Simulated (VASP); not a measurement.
# LaCo2P2: input slips in a magnetic run and what they do, part 2 of 2

Some runs on the magnet LaCo2P2 get a fault in the input on purpose. Which of them show, and how? The starting structure is a computed structure from the Materials Project. The reference starts from ferromagnetic moments.

VASP 6.6.1.

Results so far: reference 0.48 μB on Co; spin polarisation switched off 0.00 μB on Co.

### 5. Run with a total moment fixed by a leftover tag

Level of this step: PBEsol, spin-polarised from a ferromagnetic start; plane waves and PAW (La, Co, P) (VASP).

A slip made on purpose: a total moment fixed by a leftover tag. Against step 2 the input has NUPDOWN = 0 (also changed: NELM).

Contents of INCAR:

```
SYSTEM = LaCo2P2
PREC = Accurate
ENCUT = 400
EDIFF = 1E-07
NELM = 60
ISMEAR = 1
SIGMA = 0.15
LREAL = .FALSE.
ALGO = Normal
GGA = PS
NBANDS = 31
ISPIN = 2
MAGMOM = 0 2.4 2.4 0 0
LASPH = .TRUE.
LMAXMIX = 6
AMIX = 0.2
BMIX = 1E-04
AMIX_MAG = 0.8
BMIX_MAG = 1E-04
LORBIT = 11
LWAVE = .FALSE.
LCHARG = .FALSE.
KPAR = 8
NUPDOWN = 0
```

Contents of POSCAR:

```
LaCo2P2
1.0
   -3.8003786470      0.0000000000      0.0000000000
    0.0000000000      3.8003786470      0.0000000000
    1.9001893235     -1.9001893235     -5.5070500327
La Co P
1 2 2
Direct
    0.0000000000      0.0000000000      0.0000000000
    0.2500000000      0.7500000000      0.5000000000
    0.7500000000      0.2500000000      0.5000000000
    0.3503490900      0.3503490900      0.7006981800
    0.6496509100      0.6496509100      0.2993018200
```

Contents of KPOINTS:

```
Automatic mesh
0
Gamma
8 8 8
0 0 0
```

Potentials, in the order of the species: La, Co and P (PBE family, release 64).

The run is started by

```console
> mpirun -np 8 vasp_std
```

What it wrote:

```text
[... set-up lines as in an earlier step ...]
 entering main loop
       N       E                     dE             d eps       ncg     rms          rms(c)
DAV:   1     0.259698473223E+03    0.25970E+03   -0.12485E+04  7804   0.141E+03
DAV:   2    -0.269378097321E+01   -0.26239E+03   -0.23889E+03  7524   0.278E+02
DAV:   3    -0.385981128530E+02   -0.35904E+02   -0.33400E+02  8925   0.116E+02
DAV:   4    -0.415740485908E+02   -0.29759E+01   -0.29201E+01 13120   0.326E+01
[...]
DAV:  21    -0.376695541041E+02    0.14421E-06   -0.19496E-06 10453   0.584E-03    0.253E-03
DAV:  22    -0.376695542232E+02   -0.11908E-06   -0.44859E-07  9228   0.405E-03    0.130E-03
DAV:  23    -0.376695542009E+02    0.22318E-07   -0.80682E-08  6027   0.166E-03
   1 F= -.37669554E+02 E0= -.37668365E+02  d E =-.356896E-02  mag=    -0.0000
```

The job ended after 49 s (8 MPI ranks of AMD EPYC 9R45, shared host; peak memory 2.7 GiB).

From OUTCAR (step 5):

```text
  Total       -2.7598986     -2.7598986     -0.8125968      0.0000000      0.0000000      0.0000000
  in kB      -55.5943874    -55.5943874    -16.3686528      0.0000000      0.0000000      0.0000000
  external PRESSURE =     -42.5191425 kB  Pullay stress =       0.0000000 kB

 POSITION                                       TOTAL-FORCE (eV/Angst)
 -----------------------------------------------------------------------------------
      0.00000      0.00000      0.00000        -0.000000     -0.000000      0.000000
      0.00000      1.90019     -2.75353         0.000000      0.000000      0.000000
     -1.90019      0.00000     -2.75353        -0.000000     -0.000000      0.000000
      0.00000      0.00000     -3.85878        -0.000000     -0.000000     -0.333089
     -1.90019      1.90019     -1.64827        -0.000000     -0.000000      0.333089
 -----------------------------------------------------------------------------------
    total drift:                               -0.000000      0.000000     -0.000000

  FREE ENERGIE OF THE ION-ELECTRON SYSTEM (eV)
  ---------------------------------------------------
  free  energy   TOTEN  =       -37.6695542009 eV

  energy  without entropy=      -37.6659852429  energy(sigma->0) =      -37.66836455

 magnetization (x)
# of ion       s       p       d       f       tot
--------------------------------------------------
    1       -0.000   0.000  -0.000  -0.000  -0.000
    2        0.000  -0.000   0.000   0.000   0.000
    3        0.000  -0.000   0.000   0.000   0.000
    4        0.000   0.000   0.000   0.000   0.000
    5        0.000   0.000   0.000   0.000   0.000
--------------------------------------------------
tot          0.000   0.000   0.000  -0.000   0.000

[... 2 parts as in an earlier step ...]

[... 1 further part left out ...]
[key lines of the parts left out:]
E-fermi :  10.0032
```

A total moment fixed by a leftover tag: the moments inside the Co spheres have a mean size of 0.00 μB, and the cell carries 0.00 μB.

### 6. Run with a k mesh far too coarse

A slip made on purpose: a k mesh far too coarse. Against step 2 the input has a 1×1×1 mesh (also changed: NELM, NCORE and KPAR).

Changes to INCAR since step 5:

```diff
@@ -22,3 +22,2 @@
 LCHARG = .FALSE.
-KPAR = 8
-NUPDOWN = 0
+NCORE = 8
```

POSCAR is that of step 5.

Contents of KPOINTS:

```
Automatic mesh
0
Gamma
1 1 1
0 0 0
```

The run is started by

```console
> mpirun -np 8 vasp_std
```

What it wrote:

```text
[banner, memory and clock lines left out]
running    8 mpi-ranks, on    1 nodes
[...]
[... a notice as in an earlier step ...]

 [... a notice as in an earlier step ...]

 LDA part: xc-table for (Slater+PW92), standard interpolation
 POSCAR, INCAR and KPOINTS ok, starting setup
[...]
entering main loop
       N       E                     dE             d eps       ncg     rms          rms(c)
DAV:   1     0.265725797290E+03    0.26573E+03   -0.12437E+04   132   0.140E+03
DAV:   2    -0.345248282652E+00   -0.26607E+03   -0.24478E+03   132   0.273E+02
DAV:   3    -0.353113825808E+02   -0.34966E+02   -0.33035E+02   148   0.112E+02
DAV:   4    -0.377963404048E+02   -0.24850E+01   -0.24447E+01   224   0.306E+01
[...]
DAV:  23    -0.337089260570E+02    0.24750E-05   -0.11282E-06   200   0.101E-02    0.106E-02
DAV:  24    -0.337089258778E+02    0.17919E-06   -0.26920E-07   176   0.307E-03    0.410E-03
DAV:  25    -0.337089258567E+02    0.21153E-07   -0.12135E-07   160   0.269E-03
   1 F= -.33708926E+02 E0= -.33699889E+02  d E =-.271106E-01  mag=     0.7979
```

It took 7.6 s on 8 MPI ranks; peak memory 0.82 GiB.

Parts of OUTCAR (step 6):

```text
  Total        3.6328445      3.6328445    -10.7263474      0.0000000      0.0000000      0.0000000
  in kB       73.1786903     73.1786903   -216.0676158      0.0000000      0.0000000      0.0000000
  external PRESSURE =     -23.2367450 kB  Pullay stress =       0.0000000 kB

 POSITION                                       TOTAL-FORCE (eV/Angst)
 -----------------------------------------------------------------------------------
      0.00000      0.00000      0.00000        -0.000000      0.000000      0.000000
      0.00000      1.90019     -2.75353         0.000000     -0.000000      0.000000
     -1.90019      0.00000     -2.75353         0.000000      0.000000     -0.000000
      0.00000      0.00000     -3.85878         0.000000     -0.000000     -0.298423
     -1.90019      1.90019     -1.64827        -0.000000      0.000000      0.298423
 -----------------------------------------------------------------------------------
    total drift:                               -0.000000      0.000000     -0.000000

  FREE ENERGIE OF THE ION-ELECTRON SYSTEM (eV)
  ---------------------------------------------------
  free  energy   TOTEN  =       -33.7089258567 eV

  energy  without entropy=      -33.6818152718  energy(sigma->0) =      -33.69988900

 magnetization (x)
# of ion       s       p       d       f       tot
--------------------------------------------------
    1       -0.000  -0.002  -0.004  -0.005  -0.011
    2       -0.003   0.003   0.454   0.000   0.454
    3       -0.003   0.003   0.454   0.000   0.454
    4       -0.001  -0.019   0.000   0.000  -0.020
    5       -0.001  -0.019   0.000   0.000  -0.020
--------------------------------------------------
tot         -0.008  -0.034   0.904  -0.005   0.857

[... 1 part as in an earlier step ...]

[... 2 further parts left out ...]
[key lines of the parts left out:]
E-fermi :  10.0775
```

A k mesh far too coarse: the moments inside the Co spheres have a mean size of 0.45 μB, and the cell carries 0.80 μB.

### 7. Run with a smearing far too wide

A slip made on purpose: a smearing far too wide. Against step 2 the input has ISMEAR = -1 and SIGMA = 0.8 (also changed: NELM).

Changes to INCAR since step 6:

```diff
@@ -5,4 +5,4 @@
 NELM = 60
-ISMEAR = 1
-SIGMA = 0.15
+ISMEAR = -1
+SIGMA = 0.8
 LREAL = .FALSE.
@@ -22,2 +22,2 @@
 LCHARG = .FALSE.
-NCORE = 8
+KPAR = 8
```

POSCAR is that of step 6.

Contents of KPOINTS:

```
Automatic mesh
0
Gamma
8 8 8
0 0 0
```

The run is started by

```console
> mpirun -np 8 vasp_std
```

What it wrote:

```text
[... set-up lines as in an earlier step ...]
 entering main loop
       N       E                     dE             d eps       ncg     rms          rms(c)
DAV:   1     0.254168793981E+03    0.25417E+03   -0.12485E+04  7804   0.141E+03
DAV:   2    -0.956195052817E+01   -0.26373E+03   -0.23971E+03  7524   0.280E+02
DAV:   3    -0.459258509082E+02   -0.36364E+02   -0.33787E+02  8925   0.117E+02
DAV:   4    -0.489411457363E+02   -0.30153E+01   -0.29506E+01 13120   0.325E+01
[...]
DAV:  39    -0.418739297295E+02   -0.13927E-06   -0.13826E-06  3882   0.158E-04    0.703E-05
DAV:  40    -0.418739298310E+02   -0.10146E-06   -0.10064E-06  3917   0.153E-04    0.734E-05
DAV:  41    -0.418739299296E+02   -0.98618E-07   -0.99891E-07  3889   0.122E-04
   1 F= -.41873930E+02 E0= -.37873225E+02  d E =-.800141E+01  mag=    -0.0000
```

Wall time 73 s (8 MPI ranks); peak memory 2.8 GiB.

From OUTCAR (step 7):

```text
  Total        2.7299118      2.7299118      2.5512067      0.0000000      0.0000000      0.0000000
  in kB       54.9903445     54.9903445     51.3905736      0.0000000      0.0000000      0.0000000
  external PRESSURE =      53.7904209 kB  Pullay stress =       0.0000000 kB

 POSITION                                       TOTAL-FORCE (eV/Angst)
 -----------------------------------------------------------------------------------
      0.00000      0.00000      0.00000         0.000000     -0.000000     -0.000000
      0.00000      1.90019     -2.75353        -0.000000     -0.000000     -0.000000
     -1.90019      0.00000     -2.75353        -0.000000      0.000000     -0.000000
      0.00000      0.00000     -3.85878         0.000000     -0.000000     -1.078819
     -1.90019      1.90019     -1.64827         0.000000     -0.000000      1.078819
 -----------------------------------------------------------------------------------
    total drift:                               -0.000000      0.000000     -0.000000

  FREE ENERGIE OF THE ION-ELECTRON SYSTEM (eV)
  ---------------------------------------------------
  free  energy   TOTEN  =       -41.8739299296 eV

  energy  without entropy=      -33.8725193452  energy(sigma->0) =      -37.87322464

 magnetization (x)
# of ion       s       p       d       f       tot
--------------------------------------------------
    1        0.000  -0.000   0.000  -0.000  -0.000
    2       -0.000   0.000  -0.000   0.000  -0.000
    3       -0.000   0.000  -0.000   0.000  -0.000
    4        0.000   0.000   0.000   0.000   0.000
    5        0.000   0.000   0.000   0.000   0.000
--------------------------------------------------
tot          0.000   0.000   0.000  -0.000   0.000

[... 2 parts as in an earlier step ...]

[... 1 further part left out ...]
[key lines of the parts left out:]
E-fermi :  10.0256
```

A smearing far too wide: the moments inside the Co spheres have a mean size of 0.00 μB, and the cell carries 0.00 μB, with no gap.

### 8. The runs compared

| run | ended | mean size of the moment on Co (μB) | cell (μB) | gap on the mesh (eV) | core minutes |
| --- | --- | --- | --- | --- | --- |
| reference | converged | 0.48 | 0.96 | none | 6.27 |
| too few electronic steps | not converged | - | - | - | 1.47 |
| spin polarisation switched off | converged | 0.0 | - | none | 2.51 |
| a total moment fixed by a leftover tag | converged | 0.0 | 0.0 | - | 6.53 |
| a k mesh far too coarse | converged | 0.45 | 0.8 | - | 1.01 |
| a smearing far too wide | converged | 0.0 | 0.0 | none | 9.73 |

Core minutes are wall time times ranks of the run shown, on a shared host.

### 9. What came out

```yaml
mean_size_of_the_moment_on_co_reference: 0.48 μB
mean_size_of_the_moment_on_co_spin_polarisation_switched_off: 0.00 μB
mean_size_of_the_moment_on_co_a_total_moment_fixed_by_a_leftover_tag: 0.00 μB
mean_size_of_the_moment_on_co_a_k_mesh_far_too_coarse: 0.45 μB
mean_size_of_the_moment_on_co_a_smearing_far_too_wide: 0.00 μB
run_with_too_few_electronic_steps: not converged
```

The run with too few electronic steps didn't converge. Finished, but with signs in the output that stand out against the reference: spin polarisation switched off, with the Co moment changed from 0.48 to 0.00 μB and the energy by +10 meV an atom (signs: no moments, where the reference has up to 0.48 μB and a stress that differs by up to 1.1 GPa); a total moment fixed by a leftover tag, with the Co moment changed from 0.48 to 0.00 μB and the energy by +10 meV an atom (signs: a largest site moment of 0.00 μB against 0.48 μB and a stress that differs by up to 1.1 GPa); a k mesh far too coarse, with the Co moment changed from 0.48 to 0.45 μB and the energy by +804 meV an atom (signs: a stress of up to 21.6 GPa); a smearing far too wide, with the Co moment changed from 0.48 to 0.00 μB (signs: a largest site moment of 0.00 μB against 0.48 μB, a stress that differs by up to 10.0 GPa, a large entropy term in the energy and forces of up to 1.08 eV/Å). Further runs on this material are not shown.

[Lines on the potential files, build, host, timing and source positions are cut from VASP's logs without a mark.]

[Logs are printed without paths, hosts, clocks, repeated set-up lines and the standing remarks that a program may print on its own settings, such as how far it seeks lower states.]

[Hosts, paths, dates, database ids (printed as entryN), source tags and the programs' standing remarks are cut or masked in the printed files.]
